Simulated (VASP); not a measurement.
# LaTe (Pm-3m) in VASP: further runs, part 2 of 2

VASP 6.6.1. The steps go on from the part before.

## (3) Single point, PBEsol

This run uses another cell than the first one, of 26.42 Å³/atom.

INCAR reads:

```
SYSTEM = LaTe
PREC = Accurate
ENCUT = 500
EDIFF = 1E-6
ISMEAR = 0
SIGMA = 0.1
LREAL = .FALSE.
LASPH = .TRUE.
NELM = 200
ALGO = Normal
ISIF = 2
LWAVE = .FALSE.
LCHARG = .TRUE.
GGA = PS
LELF = .TRUE.
LVHAR = .TRUE.
NBANDS = 16
GGA_COMPAT = .FALSE.
LMAXMIX = 6
```

KPOINTS reads:

```
regular mesh
0
G
  10 10 10
  0 0 0
```

POSCAR reads:

```
LaTe
1.0
    3.7526764655      0.0000000000      0.0000000000
    0.0000000000      3.7526764655      0.0000000000
    0.0000000000      0.0000000000      3.7526764655
La Te
1 1
Direct
    0.0000000000      0.0000000000      0.0000000000
    0.5000000000      0.5000000000      0.5000000000
```

Potentials or basis: VASP PAW PBE potentials, release 64 (La, Te).

On the command line:

```sh
$ cat potpaw_PBE.64/La/POTCAR potpaw_PBE.64/Te/POTCAR > POTCAR
$ mpirun -np 1 vasp_std > vasp.out
```

OUTCAR:

```text
SYSTEM = LaTe
   PREC = Accurate
   ENCUT = 500
   EDIFF = 1E-6
   ISMEAR = 0
   LREAL = .FALSE.
   LASPH = .TRUE.
   NELM = 200
   ISIF = 2
   GGA = PS

 ion  position               nearest neighbor table
   1  0.000  0.000  0.000-   2 3.25   2 3.25   2 3.25   2 3.25   2 3.25   2 3.25   2 3.25   2 3.25

   2  0.500  0.500  0.500-   1 3.25   1 3.25   1 3.25   1 3.25   1 3.25   1 3.25   1 3.25   1 3.25

  LATTYP: Found a simple cubic cell.
 ALAT       =     3.7526764655

  Lattice vectors:

 A1 = (   3.7526764655,   0.0000000000,   0.0000000000)
 A2 = (   0.0000000000,   3.7526764655,   0.0000000000)
 A3 = (   0.0000000000,   0.0000000000,   3.7526764655)

Analysis of symmetry for initial positions (statically):
=====================================================================
 Subroutine PRICEL returns:
 Original cell was already a primitive cell.

 Routine SETGRP: Setting up the symmetry group for a
 simple cubic supercell.

 Subroutine GETGRP returns: Found 48 space group operations
 (whereof 48 operations were pure point group operations)
 out of a pool of 48 trial point group operations.

The static configuration has the point symmetry O_h .

Analysis of symmetry for dynamics (positions and initial velocities):
[... 161 lines left out ...]

 val. band max:       10.6019796353   @ k =   0.3000   0.2000   0.1000
 cond. band min:      10.6319719638   @ k =   0.5000   0.3000   0.1000
 fundamental gap:      0.0299923285
 Fermi energy:        10.6023933913

 k-point     1 :       0.0000    0.0000    0.0000
  band No.  band energies     occupation
      1     -22.1858      2.00000
      2      -5.6674      2.00000
      3      -5.6674      2.00000
      4      -5.6674      2.00000
      5      -2.0473      2.00000
      6       9.0527      2.00000
[... 433 lines left out ...]
      3      -5.6997      2.00000
      4      -5.6590      2.00000
      5      -0.8787      2.00000
      6       6.1256      2.00000
[... 8 lines left out ...]
     15      12.9989      0.00000
     16      13.0516      0.00000

 [... further k-points ...]

------------------------ aborting loop because EDIFF is reached ----------------------------------------

  FORCE on cell =-STRESS in cart. coord.  units (eV):
  Direction    XX          YY          ZZ          XY          YZ          ZX
  --------------------------------------------------------------------------------------
  -------------------------------------------------------------------------------------
  Total        2.4823258      2.4823258      2.4823258      0.0000000      0.0000000      0.0000000
  in kB       75.2568415     75.2568415     75.2568415      0.0000000      0.0000000      0.0000000
  external PRESSURE =      75.2568415 kB  Pullay stress =       0.0000000 kB

 VOLUME and BASIS-vectors are now :
 -----------------------------------------------------------------------------
  energy-cutoff  :      500.00
  volume of cell :       52.85
      direct lattice vectors                 reciprocal lattice vectors
     3.752676466  0.000000000  0.000000000     0.266476476  0.000000000  0.000000000
     0.000000000  3.752676466  0.000000000     0.000000000  0.266476476  0.000000000
     0.000000000  0.000000000  3.752676466     0.000000000  0.000000000  0.266476476

 POSITION                                       TOTAL-FORCE (eV/Angst)
 -----------------------------------------------------------------------------------
      0.00000      0.00000      0.00000         0.000000      0.000000      0.000000
      1.87634      1.87634      1.87634         0.000000      0.000000      0.000000
 -----------------------------------------------------------------------------------
    total drift:                               -0.000000      0.000000      0.000000

  FREE ENERGIE OF THE ION-ELECTRON SYSTEM (eV)
  ---------------------------------------------------
  free  energy   TOTEN  =       -11.7855674657 eV

  energy  without entropy=      -11.7751876481  energy(sigma->0) =      -11.78037756
```

OSZICAR:

```text
N       E                     dE             d eps       ncg     rms          rms(c)
DAV:   1     0.124140899755E+03    0.12414E+03   -0.56347E+03  1840   0.130E+03
DAV:   2     0.115406631436E+01   -0.12299E+03   -0.11083E+03  2168   0.198E+02
DAV:   3    -0.111499796458E+02   -0.12304E+02   -0.11949E+02  2560   0.884E+01
DAV:   4    -0.118231947467E+02   -0.67322E+00   -0.66491E+00  3072   0.167E+01
DAV:   5    -0.118414688062E+02   -0.18274E-01   -0.18261E-01  2368   0.251E+00    0.488E+00
DAV:   6    -0.117985881784E+02    0.42881E-01   -0.84655E-02  3160   0.268E+00    0.286E+00
DAV:   7    -0.117840619150E+02    0.14526E-01   -0.20185E-02  2488   0.115E+00    0.530E-01
DAV:   8    -0.117844971132E+02   -0.43520E-03   -0.60463E-03  3080   0.588E-01    0.166E-01
DAV:   9    -0.117853944913E+02   -0.89738E-03   -0.40310E-03  2576   0.438E-01    0.529E-02
DAV:  10    -0.117854881579E+02   -0.93667E-04   -0.10996E-03  3472   0.238E-01    0.428E-02
DAV:  11    -0.117854506308E+02    0.37527E-04   -0.58940E-05  2040   0.504E-02    0.522E-02
DAV:  12    -0.117855530962E+02   -0.10247E-03   -0.38437E-04  2376   0.121E-01    0.196E-02
DAV:  13    -0.117855675164E+02   -0.14420E-04   -0.13583E-04  3072   0.585E-02    0.944E-03
DAV:  14    -0.117855674657E+02    0.50720E-07   -0.29624E-06  1960   0.102E-02
   1 F= -.11785567E+02 E0= -.11780378E+02  d E =-.103798E-01
```

stdout:

```text
POSCAR found type information on POSCAR LaTe
 POSCAR found :  2 types and       2 ions
 scaLAPACK will be used
 -----------------------------------------------------------------------------
|                                                                             |
|                                                                             |
|     You enforced a specific xc type in the INCAR file but a different       |
|     I HOPE YOU KNOW WHAT YOU ARE DOING!                                     |
|                                                                             |
 -----------------------------------------------------------------------------

 LDA part: xc-table for (Slater+PW92), standard interpolation
 POSCAR, INCAR and KPOINTS ok, starting setup
 FFT: planning ... GRIDC
 FFT: planning ... GRID_SOFT
 FFT: planning ... GRID
 WAVECAR not read
 entering main loop
```

Wall time 38 s (1 thread of Intel Xeon (Emerald Rapids), shared host); peak memory 0.2 GiB.

Results:

```
Free energy            : -11.7856 eV
Pressure               : 7.5 GPa
Band gap on the k mesh : zero (an odd number of electrons rules out a gap without spin polarisation)
```

Levels at points of the mesh, in eV from the Fermi level:
```
           k point  band 6  band 7  band 8  band 9  band 10  band 11  band 12  band 13
(0.00, 0.00, 0.00)   -1.55   -1.55   -1.26   -1.26    -1.26     1.95     1.95     1.95
(0.50, 0.00, 0.00)   -5.82   -2.35   -2.35   -0.54     1.16     1.86     1.97     1.97
(0.50, 0.50, 0.00)   -3.62   -3.62   -0.97   -0.83     1.40     1.40     1.91     1.91
(0.50, 0.50, 0.50)   -5.51   -5.51   -5.51    2.02     2.02     2.02     2.34     2.34
```

Caveat: the cell stands under pressure; the PAW data sets were made with another functional, which shifts forces and pressure a little; spin-orbit coupling is left out, which moves the levels of the heavy elements; an odd number of electrons without spin polarisation forces a metal; a magnetic or distorted state may lie lower.

## (4) Single point, PBEsol

This run uses another cell than the first one, of 24.68 Å³/atom.

INCAR reads:

```
PREC = Accurate
ENCUT = 500
EDIFF = 1E-6
ISMEAR = 0
SIGMA = 0.1
LREAL = False
LASPH = True
NELM = 200
ALGO = Normal
ISIF = 2
LWAVE = False
LCHARG = False
GGA = PS
NBANDS = 16
GGA_COMPAT = False
LMAXMIX = 6
```

KPOINTS reads:

```
regular mesh
0
Gamma
  12 12 12
```

POSCAR reads:

```
LaTe
1.0
    3.6682947750      0.0000000000      0.0000000000
    0.0000000000      3.6682947750      0.0000000000
    0.0000000000      0.0000000000      3.6682947750
La Te
1 1
Direct
    0.0000000000      0.0000000000      0.0000000000
    0.5000000000      0.5000000000      0.5000000000
```

Potentials or basis: VASP PAW PBE potentials, release 64 (La, Te).

On the command line:

```sh
$ cat potpaw_PBE.64/La/POTCAR potpaw_PBE.64/Te/POTCAR > POTCAR
$ mpirun -np 1 vasp_std > vasp.out
```

OUTCAR:

```text
PREC = Accurate
   ENCUT = 500
   EDIFF = 1E-6
   ISMEAR = 0
   LREAL = False
   LASPH = True
   NELM = 200
   ISIF = 2
   GGA = PS

 ion  position               nearest neighbor table
   1  0.000  0.000  0.000-   2 3.18   2 3.18   2 3.18   2 3.18   2 3.18   2 3.18   2 3.18   2 3.18

   2  0.500  0.500  0.500-   1 3.18   1 3.18   1 3.18   1 3.18   1 3.18   1 3.18   1 3.18   1 3.18

  LATTYP: Found a simple cubic cell.
 ALAT       =     3.6682947750

  Lattice vectors:

 A1 = (   3.6682947750,   0.0000000000,   0.0000000000)
 A2 = (   0.0000000000,   3.6682947750,   0.0000000000)
 A3 = (   0.0000000000,   0.0000000000,   3.6682947750)

Analysis of symmetry for initial positions (statically):
=====================================================================
 Subroutine PRICEL returns:
 Original cell was already a primitive cell.

 Routine SETGRP: Setting up the symmetry group for a
 simple cubic supercell.

 Subroutine GETGRP returns: Found 48 space group operations
 (whereof 48 operations were pure point group operations)
 out of a pool of 48 trial point group operations.

The static configuration has the point symmetry O_h .
[... 161 lines left out ...]

 E-fermi :  11.4875     XC(G=0): -11.1216

 val. band max:       11.4828119616   @ k =   0.4167   0.3333   0.0833
 cond. band min:      11.4888112345   @ k =   0.1667   0.0833   0.0000
 fundamental gap:      0.0059992728
 Fermi energy:        11.4874965919

 k-point     1 :       0.0000    0.0000    0.0000
  band No.  band energies     occupation
      1     -21.1536      2.00000
      2      -4.6137      2.00000
      3      -4.6137      2.00000
      4      -4.6137      2.00000
      5      -1.3967      2.00000
      6       9.7390      2.00000
[... 433 lines left out ...]
      3      -5.3358      2.00000
      4      -4.3799      2.00000
      5      -0.0093      2.00000
      6       7.0689      2.00000
[... 8 lines left out ...]
     15      14.0162      0.00000
     16      14.2114      0.00000

 [... further k-points ...]

------------------------ aborting loop because EDIFF is reached ----------------------------------------

  FORCE on cell =-STRESS in cart. coord.  units (eV):
  Direction    XX          YY          ZZ          XY          YZ          ZX
  --------------------------------------------------------------------------------------
  -------------------------------------------------------------------------------------
  Total        4.6389156      4.6389156      4.6389156      0.0000000      0.0000000      0.0000000
  in kB      150.5685861    150.5685861    150.5685861      0.0000000      0.0000000      0.0000000
  external PRESSURE =     150.5685861 kB  Pullay stress =       0.0000000 kB

 VOLUME and BASIS-vectors are now :
 -----------------------------------------------------------------------------
  energy-cutoff  :      500.00
  volume of cell :       49.36
      direct lattice vectors                 reciprocal lattice vectors
     3.668294775  0.000000000  0.000000000     0.272606228  0.000000000  0.000000000
     0.000000000  3.668294775  0.000000000     0.000000000  0.272606228  0.000000000
     0.000000000  0.000000000  3.668294775     0.000000000  0.000000000  0.272606228

 POSITION                                       TOTAL-FORCE (eV/Angst)
 -----------------------------------------------------------------------------------
      0.00000      0.00000      0.00000         0.000000      0.000000      0.000000
      1.83415      1.83415      1.83415         0.000000      0.000000      0.000000
 -----------------------------------------------------------------------------------
    total drift:                               -0.000000      0.000000     -0.000000

  FREE ENERGIE OF THE ION-ELECTRON SYSTEM (eV)
  ---------------------------------------------------
  free  energy   TOTEN  =       -11.5411480839 eV

  energy  without entropy=      -11.5321225630  energy(sigma->0) =      -11.53663532
```

Wall time 88 s (1 thread of Intel Xeon 8481C, shared host); peak memory 0.23 GiB.

What came out:

```yaml
Free_energy: -11.5411 eV
Pressure: 15.1 GPa
Band_gap_on_the_k_mesh: zero (an odd number of electrons rules out a gap without spin polarisation)
```

Caveat: the cell stands under pressure; the PAW data sets were made with another functional, which shifts forces and pressure a little; spin-orbit coupling is left out, which moves the levels of the heavy elements; an odd number of electrons without spin polarisation forces a metal; a magnetic or distorted state may lie lower.

## (5) Summary

```tsv
cell	k mesh	gap on the mesh (eV)	pressure (GPa)
a = 3.707 Å, 2 atoms	12 × 12 × 12	none	11.3
a = 3.753 Å, 2 atoms	10 × 10 × 10	none	7.5
a = 3.668 Å, 2 atoms	12 × 12 × 12	none	15.1
```

Alike in all rows: task single point; level PBEsol; potentials or basis VASP PAW PBE potentials, release 64 (La, Te); no spin polarisation; cutoff (eV) 500; smearing gaussian 0.1 eV.

Caveats: the cell stands under pressure; the PAW data sets were made with another functional, which shifts forces and pressure a little; spin-orbit coupling is left out, which moves the levels of the heavy elements; an odd number of electrons without spin polarisation forces a metal; a magnetic or distorted state may lie lower.

Total energies depend on the potentials used, so only differences within one code and one set of settings carry meaning.

The gap in the log of VASP goes by the Fermi energy; the results here count the filled bands.